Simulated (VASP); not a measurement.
**Li2CoCl4: the relaxed cell at several levels**

How much does the cell of Li2CoCl4 depend on the functional? The levels: LDA, PBEsol, r2SCAN, r2SCAN + rVV10 and BLYP + D3(BJ). The start is a computed cell from the Materials Project.

Calculated with VASP 6.6.1; LDA, spin-polarised from a ferromagnetic start (one magnetic atom a cell); plane waves and PAW (Li_sv, Co, Cl), in the first sound run; inputs show where later runs differ.

## (1) The structure

Before any relaxation, the start is as follows. Symmetry: Cmmm, No. 65, orthorhombic system. The conventional cell has a = 7.238 Å, b = 9.831 Å, c = 3.589 Å, α = 90.00°, β = 90.00°, γ = 90.00°. Nearest to Li lie 6 Cl at 2.46 to 2.55 Å. Co has 6 Cl at 2.30 to 2.44 Å nearest. Nearest to Cl lie 2 Co at 2.44 Å and 2 Li at 2.46 Å. Nearest to Cl lie 1 Co at 2.30 Å and 4 Li at 2.55 Å. Farther neighbours and most contacts between anions are not listed.

Coordinates:

```xyz
7
Lattice="3.6192 -4.9156 0.0000 3.6192 4.9156 0.0000 0.0000 0.0000 3.5895" Properties=species:S:1:pos:R:3 pbc="T T T"
Li    1.8096   -2.4578    1.7947
Li    1.8096    2.4578    1.7947
Co    0.0000    0.0000    0.0000
Cl    5.5830    0.0000    1.7947
Cl    3.6192   -2.6197    0.0000
Cl    1.6554    0.0000    1.7947
Cl    3.6192    2.6197    0.0000
```

## (2) Relaxation with LDA

Properties are meant for the cell that this level of theory prefers, so cell and atoms are relaxed first (ISIF = 3) until forces and stress are small; EDIFFG sets the threshold. LDA, the lowest rung, knows the local density alone.

File INCAR:

```
SYSTEM = Li2CoCl4
PREC = Accurate
ENCUT = 700
EDIFF = 1E-06
NELM = 100
ISMEAR = -1
SIGMA = 0.05
LREAL = .FALSE.
ALGO = Normal
GGA = CA
NBANDS = 34
ISPIN = 2
MAGMOM = 0 0 2 0 0 0 0
LASPH = .TRUE.
LMAXMIX = 4
LORBIT = 11
LWAVE = .FALSE.
LCHARG = .FALSE.
KPAR = 8
IBRION = 2
NSW = 60
ISIF = 3
EDIFFG = -0.01
```

File POSCAR:

```
Li2CoCl4
1.0
    3.6192217400     -4.9155678900      0.0000000000
    3.6192217400      4.9155678900      0.0000000000
    0.0000000000      0.0000000000      3.5894800800
Li Co Cl
2 1 4
Direct
    0.5000000000      0.0000000000      0.5000000000
    0.0000000000      0.5000000000      0.5000000000
    0.0000000000      0.0000000000      0.0000000000
    0.7713001700      0.7713001700      0.5000000000
    0.7664696000      0.2335304000      0.0000000000
    0.2286998300      0.2286998300      0.5000000000
    0.2335304000      0.7664696000      0.0000000000
```

File KPOINTS:

```
Automatic mesh
0
Gamma
4 4 6
0 0 0
```

Potentials, in the order of the species: Li_sv, Co and Cl (PBE family, release 64).

Command:

```console
> mpirun -np 8 vasp_std
```

The log of the run:

```text
[banner, memory and clock lines left out]
running    8 mpi-ranks, on    1 nodes
 distrk:  each k-point on    1 cores,    8 groups
 distr:  one band on    1 cores,    1 groups

 POSCAR found type information on POSCAR LiCoCl
 POSCAR found :  3 types and       7 ions
|                                                                             |
|           W    W    AA    RRRRR   N    N  II  N    N   GGGG   !!!           |
|           W    W   A  A   R    R  NN   N  II  NN   N  G    G  !!!           |
|           W    W  A    A  R    R  N N  N  II  N N  N  G       !!!           |
|           W WW W  AAAAAA  RRRRR   N  N N  II  N  N N  G  GGG   !            |
|           WW  WW  A    A  R   R   N   NN  II  N   NN  G    G                |
|           W    W  A    A  R    R  N    N  II  N    N   GGGG   !!!           |
|                                                                             |
|     For optimal performance we recommend to set                             |
|       NCORE = 2 up to number-of-cores-per-socket                            |
|     NCORE specifies how many cores store one orbital (NPAR=cpu/NCORE).      |
|     This setting can greatly improve the performance of VASP for DFT.       |
|     The default, NCORE=1 might be grossly inefficient on modern             |
|     multi-core architectures or massively parallel machines. Do your        |
|     Unfortunately you need to use the default for GW and RPA                |
|     calculations (for HF NCORE is supported but not extensively tested      |
|     yet).                                                                   |
|                                                                             |

|                                                                             |
|               ----> ADVICE to this user running VASP <----                  |
|                                                                             |
|     You enforced a specific xc type in the INCAR file but a different       |
|     [... a line on the potential file left out ...]
|     I HOPE YOU KNOW WHAT YOU ARE DOING!                                     |
|                                                                             |

 LDA part: xc-table for (Slater(with rela. corr.)+CA(PZ))
 , standard interpolation
 POSCAR, INCAR and KPOINTS ok, starting setup
 FFT: planning ... GRIDC
 FFT: planning ... GRID_SOFT
 FFT: planning ... GRID
 WAVECAR not read
 entering main loop
       N       E                     dE             d eps       ncg     rms          rms(c)
DAV:   1     0.406287944092E+03    0.40629E+03   -0.21030E+04  3808   0.151E+03
DAV:   2     0.230611759228E+02   -0.38323E+03   -0.35482E+03  4134   0.345E+02
DAV:   3    -0.266563967398E+02   -0.49718E+02   -0.48851E+02  4688   0.125E+02
DAV:   4    -0.317761461213E+02   -0.51197E+01   -0.50852E+01  6968   0.297E+01
DAV:   5    -0.319604495723E+02   -0.18430E+00   -0.18403E+00  5456   0.546E+00    0.152E+01
DAV:   6    -0.319694497719E+02   -0.90002E-02   -0.24129E+01  4916   0.466E+01    0.213E+01
DAV:   7    -0.302189804261E+02    0.17505E+01   -0.68222E+00  4968   0.565E+01    0.755E+00
DAV:   8    -0.302670476490E+02   -0.48067E-01   -0.93460E-01  5272   0.567E+00    0.352E+00
DAV:   9    -0.302102936388E+02    0.56754E-01   -0.30826E-01  5674   0.641E+00    0.175E+00
DAV:  10    -0.302092853719E+02    0.10083E-02   -0.20089E-01  5584   0.169E+00    0.163E+00
DAV:  11    -0.302131182184E+02   -0.38328E-02   -0.25126E-02  5630   0.119E+00    0.137E+00
DAV:  12    -0.302041551724E+02    0.89630E-02   -0.60708E-02  5616   0.124E+00    0.744E-01
DAV:  13    -0.302116904782E+02   -0.75353E-02   -0.38102E-02  5366   0.897E-01    0.103E+00
DAV:  14    -0.302123614158E+02   -0.67094E-03   -0.55428E-03  5496   0.456E-01    0.906E-01
DAV:  15    -0.302106076427E+02    0.17538E-02   -0.48438E-04  5684   0.199E-01    0.722E-01
DAV:  16    -0.302070942897E+02    0.35134E-02   -0.84885E-03  5068   0.533E-01    0.123E-01
DAV:  17    -0.302071541644E+02   -0.59875E-04   -0.44144E-04  5424   0.214E-01    0.671E-02
DAV:  18    -0.302071455815E+02    0.85829E-05   -0.52665E-05  5668   0.962E-02    0.313E-02
DAV:  19    -0.302071420902E+02    0.34913E-05   -0.24356E-05  6028   0.658E-02    0.720E-03
DAV:  20    -0.302071430594E+02   -0.96916E-06   -0.61029E-06  4392   0.119E-02
   1 F= -.30207143E+02 E0= -.30170052E+02  d E =-.302071E+02  mag=     2.9789
 curvature:   0.00 expect dE= 0.000E+00 dE for cont linesearch  0.000E+00
 trial: gam= 0.00000 g(F)=  0.103E-01 g(S)=  0.796E-01 ort = 0.000E+00 (trialstep = 0.100E+01)
 search vector abs. value=  0.899E-01
 bond charge predicted
       N       E                     dE             d eps       ncg     rms          rms(c)
DAV:   1    -0.305899222400E+02   -0.38278E+00   -0.84858E+00  4412   0.197E+01    0.403E+00
DAV:   2    -0.303456806684E+02    0.24424E+00   -0.10124E+00  5662   0.118E+01    0.299E+00
DAV:   3    -0.302876479027E+02    0.58033E-01   -0.28926E-01  5262   0.923E+00    0.212E+00
DAV:   4    -0.303043141234E+02   -0.16666E-01   -0.15227E-01  5478   0.261E+00    0.190E+00
DAV:   5    -0.302987648250E+02    0.55493E-02   -0.64107E-03  5870   0.785E-01    0.165E+00
DAV:   6    -0.302785753472E+02    0.20189E-01   -0.15132E-02  5488   0.947E-01    0.752E-01
DAV:   7    -0.302778632713E+02    0.71208E-03   -0.25131E-02  5558   0.107E+00    0.666E-01
DAV:   8    -0.302780808297E+02   -0.21756E-03   -0.51292E-03  5366   0.436E-01    0.510E-01
DAV:   9    -0.302778160482E+02    0.26478E-03   -0.15417E-03  5528   0.351E-01    0.501E-01
DAV:  10    -0.302772332832E+02    0.58276E-03   -0.39099E-03  5382   0.349E-01    0.432E-01
DAV:  11    -0.302769078749E+02    0.32541E-03   -0.15083E-03  5608   0.259E-01    0.314E-01
DAV:  12    -0.302764379901E+02    0.46988E-03   -0.15516E-03  5304   0.259E-01    0.580E-02
DAV:  13    -0.302764320860E+02    0.59041E-05   -0.79199E-05  5572   0.531E-02    0.179E-02
DAV:  14    -0.302764318540E+02    0.23195E-06   -0.55811E-06  4788   0.143E-02
   2 F= -.30276432E+02 E0= -.30240812E+02  d E =-.692888E-01  mag=     2.9652
[... from here on, the cycles between the ionic steps are left out ...]
   3 F= -.30296735E+02 E0= -.30262210E+02  d E =-.895922E-01  mag=     2.9440
   4 F= -.30317633E+02 E0= -.30285503E+02  d E =-.208975E-01  mag=     2.9826
   5 F= -.30321211E+02 E0= -.30290125E+02  d E =-.244759E-01  mag=     2.9875
   6 F= -.30324074E+02 E0= -.30293251E+02  d E =-.286241E-02  mag=     2.9878
   7 F= -.30325899E+02 E0= -.30295480E+02  d E =-.468773E-02  mag=     2.9877
   8 F= -.30325946E+02 E0= -.30295649E+02  d E =-.473467E-02  mag=     2.9876
   9 F= -.30325800E+02 E0= -.30295598E+02  d E =-.458865E-02  mag=     2.9875
  10 F= -.30325932E+02 E0= -.30295626E+02  d E =-.472032E-02  mag=     2.9876
  11 F= -.30326455E+02 E0= -.30296171E+02  d E =-.522996E-03  mag=     2.9919
  12 F= -.30326532E+02 E0= -.30296255E+02  d E =-.600680E-03  mag=     2.9910
 curvature:  -1.06 expect dE=-0.143E-03 dE for cont linesearch -0.111E-10
 trial: gam= 0.04881 g(F)=  0.199E-04 g(S)=  0.116E-03 ort =-0.126E-06 (trialstep = 0.167E+01)
 search vector abs. value=  0.139E-03
 bond charge predicted
       N       E                     dE             d eps       ncg     rms          rms(c)
DAV:   1    -0.303270791129E+02   -0.54682E-03   -0.27241E-02  3832   0.841E-01    0.167E-01
DAV:   2    -0.303267397460E+02    0.33937E-03   -0.11100E-03  5244   0.357E-01    0.109E-01
DAV:   3    -0.303267735862E+02   -0.33840E-04   -0.69658E-04  5422   0.268E-01    0.132E-01
DAV:   4    -0.303268184329E+02   -0.44847E-04   -0.11749E-04  5218   0.129E-01    0.105E-01
DAV:   5    -0.303267270995E+02    0.91333E-04   -0.85807E-05  5514   0.675E-02    0.453E-02
DAV:   6    -0.303267144316E+02    0.12668E-04   -0.86428E-05  5476   0.473E-02    0.458E-02
DAV:   7    -0.303267111066E+02    0.33250E-05   -0.18166E-05  5104   0.486E-02    0.316E-02
DAV:   8    -0.303267099141E+02    0.11926E-05   -0.13502E-06  2722   0.656E-03    0.291E-02
DAV:   9    -0.303267030275E+02    0.68865E-05   -0.14496E-05  3692   0.229E-02    0.127E-02
DAV:  10    -0.303267041424E+02   -0.11149E-05   -0.21334E-06  2614   0.174E-02    0.134E-02
DAV:  11    -0.303267034816E+02    0.66081E-06   -0.10982E-06  2070   0.110E-02
  13 F= -.30326703E+02 E0= -.30296235E+02  d E =-.171258E-03  mag=     2.9907
 trial-energy change:   -0.000171  1 .order   -0.000171   -0.000226   -0.000116
 step:   3.4340(harm=  3.4340)  dis= 0.00178  next Energy=   -30.326765 (dE=-0.232E-03)
 reached required accuracy - stopping structural energy minimisation
```

Run time: 6.5 min. Hardware: 8 MPI ranks of Intel Xeon 6975P-C (Granite Rapids), shared host; peak memory 3.7 GiB; 51 min of CPU time.

The logs omit lines about the potential files and the build; timing stands in the text.

From OUTCAR (step 2):

```text
ion  position               nearest neighbor table
   1  0.500  0.000  0.500-   4 2.46   6 2.46   5 2.55   7 2.55   5 2.55   7 2.55
   2  0.000  0.500  0.500-   4 2.46   6 2.46   5 2.55   7 2.55   5 2.55   7 2.55
   3  0.000  0.000  0.000-   5 2.30   7 2.30   6 2.44   4 2.44   4 2.44   6 2.44
   4  0.771  0.771  0.500-   3 2.44   3 2.44   1 2.46   2 2.46
   5  0.766  0.234  0.000-   3 2.30   2 2.55   1 2.55   1 2.55   2 2.55
   6  0.229  0.229  0.500-   3 2.44   3 2.44   1 2.46   2 2.46
   7  0.234  0.766  0.000-   3 2.30   2 2.55   1 2.55   1 2.55   2 2.55

  LATTYP: Found a base centered orthorhombic cell.
 ALAT       =     7.2384434800
 B/A-ratio  =     1.3581836768
 C/A-ratio  =     0.4958911526

 Subroutine GETGRP returns: Found  8 space group operations
 (whereof  8 operations were pure point group operations)

The static configuration has the point symmetry D_2h.

 Found     28 irreducible k-points:

   k-points           NKPTS =     28   k-points in BZ     NKDIM =     28   number of bands    NBANDS=     34

   dimension x,y,z NGX =    54 NGY =   54 NGZ =   32
   dimension x,y,z NGXF=   108 NGYF=  108 NGZF=   64

   ENCUT  =  700.0 eV  51.45 Ry    7.17 a.u.  13.17 13.17  7.74*2*pi/ulx,y,z

   NELECT =      43.0000    total number of electrons

 k-points in reciprocal lattice and weights: Automatic mesh
   0.00000000  0.00000000  0.00000000       0.010
   0.25000000  0.00000000  0.00000000       0.042
   0.50000000  0.00000000  0.00000000       0.021
   0.25000000  0.25000000  0.00000000       0.021
   0.50000000  0.25000000  0.00000000       0.042
  -0.25000000  0.25000000  0.00000000       0.021
   0.50000000  0.50000000  0.00000000       0.010
   0.00000000  0.00000000  0.16666667       0.021
   0.25000000  0.00000000  0.16666667       0.083
[...]
-0.25000000  0.25000000  0.50000000       0.021
   0.50000000  0.50000000  0.50000000       0.010

 average (electrostatic) potential at core
       1 -59.8712       2 -59.8712       3 -84.6332       4 -92.1502       5 -91.9871
       6 -92.1502       7 -91.9871

 E-fermi :   3.3173

 spin component 1
 k-point     1 :       0.0000    0.0000    0.0000
  band No.  band energies     occupation
    ...
     19       1.4345      1.00000
     20       1.6403      1.00000
     21       1.8910      1.00000
     22       3.1128      0.98356
     23       3.1758      0.94431
     24       7.5234      0.00000
     25       8.4417      0.00000
     26       8.5066      0.00000
     27       8.9473      0.00000
     28      10.0324      0.00000
    ...

 k-point     2 :       0.2500    0.0000    0.0000
  band No.  band energies     occupation
    ...
     19       1.3920      1.00000
     20       1.6305      1.00000
     21       1.8489      1.00000
     22       3.0460      0.99562
     23       3.0943      0.98857
     24       8.1441      0.00000
     25       8.6660      0.00000
     26       9.1785      0.00000
     27       9.2307      0.00000
     28      10.4622      0.00000
    ...

 k-point     3 :       0.5000    0.0000    0.0000
  band No.  band energies     occupation
    ...
     19       1.3568      1.00000
     20       1.5951      1.00000
     21       1.7953      1.00000
     22       2.9617      0.99919
     23       3.0804      0.99133
     24       8.9063      0.00000
     25       9.0232      0.00000
     26       9.2772      0.00000
     27       9.8426      0.00000
     28      11.0586      0.00000
    ...

 k-point     4 :       0.2500    0.2500    0.0000
  band No.  band energies     occupation
    ...
     19       1.3500      1.00000
     20       1.6993      1.00000
     21       1.8047      1.00000
     22       2.8898      0.99981
     23       3.0766      0.99196
     24       8.8617      0.00000
     25       9.4075      0.00000
     26       9.4595      0.00000
     27       9.4997      0.00000
     28      10.7575      0.00000
    ...

 k-point     5 :       0.5000    0.2500    0.0000
  band No.  band energies     occupation
    ...
     19       1.3169      1.00000
     20       1.7261      1.00000
     21       1.7752      1.00000
     22       2.6619      1.00000
     23       3.0861      0.99028
     24       9.0591      0.00000
     25       9.5327      0.00000
     26       9.6578      0.00000
     27      10.1390      0.00000
     28      10.7997      0.00000
    ...

 k-point     6 :      -0.2500    0.2500    0.0000
  band No.  band energies     occupation
    ...
     19       1.3437      1.00000
     20       1.7200      1.00000
     21       1.8323      1.00000
     22       2.7650      0.99998
     23       3.1017      0.98678
     24       8.3442      0.00000
     25       9.0098      0.00000
     26       9.4100      0.00000
     27       9.4215      0.00000
     28      10.2496      0.00000
    ...

  Total       -0.0461046      0.0043980      0.0574189      0.0000000      0.0000000      0.0000000
  in kB       -0.6228500      0.0594141      0.7757012      0.0000000      0.0000000      0.0000000
  external PRESSURE =       0.0707551 kB  Pullay stress =       0.0000000 kB

  energy-cutoff  :      700.00
  volume of cell :      118.60
      direct lattice vectors                 reciprocal lattice vectors
     3.506169106 -4.948768459  0.000000000     0.142605786 -0.101035238  0.000000000
     3.506169106  4.948768459  0.000000000     0.142605786  0.101035238  0.000000000
     0.000000000  0.000000000  3.417521425     0.000000000  0.000000000  0.292609724

 POSITION                                       TOTAL-FORCE (eV/Angst)
 -----------------------------------------------------------------------------------
      1.75308     -2.47438      1.70876         0.000000      0.000000     -0.000000
      1.75308      2.47438      1.70876         0.000000      0.000000     -0.000000
      0.00000      0.00000      3.41752         0.000000      0.000000     -0.000000
      5.37424      0.00000      1.70876         0.003039      0.000000      0.000000
      3.50617     -2.56581      0.00000         0.000000     -0.005262     -0.000000
      1.63810      0.00000      1.70876        -0.003039      0.000000     -0.000000
      3.50617      2.56581      0.00000         0.000000      0.005262      0.000000
 -----------------------------------------------------------------------------------
    total drift:                                0.000000      0.000000      0.000000

  FREE ENERGIE OF THE ION-ELECTRON SYSTEM (eV)
  ---------------------------------------------------
  free  energy   TOTEN  =       -30.3267034816 eV

  energy  without entropy=      -30.2657673430  energy(sigma->0) =      -30.29623541

 reached required accuracy - stopping structural energy minimisation

 total charge
# of ion       s       p       d       tot
------------------------------------------
    1        2.014   0.060   0.000   2.074
    2        2.014   0.060   0.000   2.074
    3        0.321   0.385   7.189   7.895
    4        1.583   3.489   0.000   5.072
    5        1.578   3.527   0.000   5.104
    6        1.583   3.489   0.000   5.072
    7        1.578   3.527   0.000   5.104
--------------------------------------------------
tot         10.670  14.536   7.189  32.395

 magnetization (x)
# of ion       s       p       d       tot
------------------------------------------
    1        0.000   0.000   0.000   0.000
    2        0.000   0.000   0.000   0.000
    3        0.007   0.009   2.386   2.402
    4        0.007   0.132   0.000   0.140
    5        0.004   0.064   0.000   0.067
    6        0.007   0.132   0.000   0.140
    7        0.004   0.064   0.000   0.067
--------------------------------------------------
tot          0.029   0.401   2.386   2.816

[... 6 further parts left out ...]
```

The cell holds one magnetic atom, so no antiferromagnetic order fits into it. Experiment finds antiferromagnetic order in this phase (below 6.8 K, arxiv:2307.06899), so this ferromagnetic run describes another state. The k-mesh is coarse for a metal. The PAW data sets were made with PBE, though LDA sets exist; this is a small mismatch. The run keeps the 8 symmetry operations of its start, so it cannot find a distortion of lower symmetry.

Step by step:

```tsv
step	energy less that of the first step (eV)	largest force (eV/Å)	pressure (GPa)	volume (Å³)
1	0.0000	0.2819	-1.91	127.72
2	-0.0693	0.3081	-0.68	123.73
3	-0.0896	0.3273	0.53	120.64
4	-0.1105	0.1598	-0.04	120.77
5	-0.1141	0.0932	-0.35	120.83
6	-0.1169	0.0793	-0.16	120.00
7	-0.1188	0.0584	0.13	118.82
8	-0.1188	0.0561	0.14	118.62
9	-0.1187	0.0491	0.25	118.22
10	-0.1188	0.0522	0.20	118.50
11	-0.1193	0.0280	-0.08	118.65
12	-0.1194	0.0126	-0.01	118.61
13	-0.1196	0.0053	0.01	118.60
```

```tsv
conventional cell, symmetrised	before	after	change
a (Å)	7.238	7.012	-3.1 %
b (Å)	9.831	9.898	+0.7 %
c (Å)	3.589	3.418	-4.8 %
volume (Å³/atom)	18.25	16.94	-7.1 %
```

The atoms that moved most (Å, as changes of fractional coordinates times the final cell):

```tsv
atom	dx	dy	dz	length
Cl5	0.000	0.072	0.000	0.072
Cl7	0.000	-0.072	0.000	0.072
Cl6	0.034	0.000	0.000	0.034
Cl4	-0.034	0.000	0.000	0.034
```

The relaxed structure:

```cif
data_structure
_symmetry_space_group_name_H-M 'P 1'
_symmetry_Int_Tables_number 1
_cell_length_a 6.0649
_cell_length_b 6.0649
_cell_length_c 3.4175
_cell_angle_alpha 90.000
_cell_angle_beta 90.000
_cell_angle_gamma 109.365
_cell_volume 118.60
loop_
_atom_site_label
_atom_site_type_symbol
_atom_site_fract_x
_atom_site_fract_y
_atom_site_fract_z
_atom_site_occupancy
Li1 Li 0.50000 0.00000 0.50000 1
Li2 Li 0.00000 0.50000 0.50000 1
Co3 Co 0.00000 0.00000 0.00000 1
Cl4 Cl 0.76640 0.76640 0.50000 1
Cl5 Cl 0.75924 0.24076 0.00000 1
Cl6 Cl 0.23360 0.23360 0.50000 1
Cl7 Cl 0.24076 0.75924 0.00000 1
```

Numbers from this step:

```yaml
electrons: 43
bands: 34
irreducible_k_points: 28
symmetry_operations: 8
free_energy_toten: -30.33 eV
energy_at_zero_smearing: -30.30 eV
fermi_energy: 3.317 eV
pressure: 0.007076 GPa
moment_of_the_cell_from_the_last_line_of_the_log: 2.991 μB
metallic: yes
scf_cycles_over_all_ionic_steps: 165
```

Spin moment in the PAW sphere by atom:

```tsv
atom	spin moment in the PAW sphere (μB)
Li1	0.00
Li2	0.00
Co3	2.40
Cl4	0.14
Cl5	0.07
Cl6	0.14
Cl7	0.07
```

It ends with a largest force of 0.005 eV/Å and a pressure of 0.01 GPa. The conventional cell has a = 7.012, b = 9.898 and c = 3.418 Å.

[end of part 1 of 3]

[Lines on the potential files, build, host, timing and source positions are cut from VASP's logs without a mark.]

[Logs are printed without paths, hosts, clocks, repeated set-up lines and the standing remarks that a program may print on its own settings, such as how far it seeks lower states.]

[Hosts, paths, dates, database ids (printed as entryN), source tags and the programs' standing remarks are cut or masked in the printed files.]

[A measured line is paired with the nearest computed mode of its activity, which favours agreement.]

[In band tables of VASP the shares of atoms and orbitals are scaled to a sum of 1 inside the atoms' spheres.]
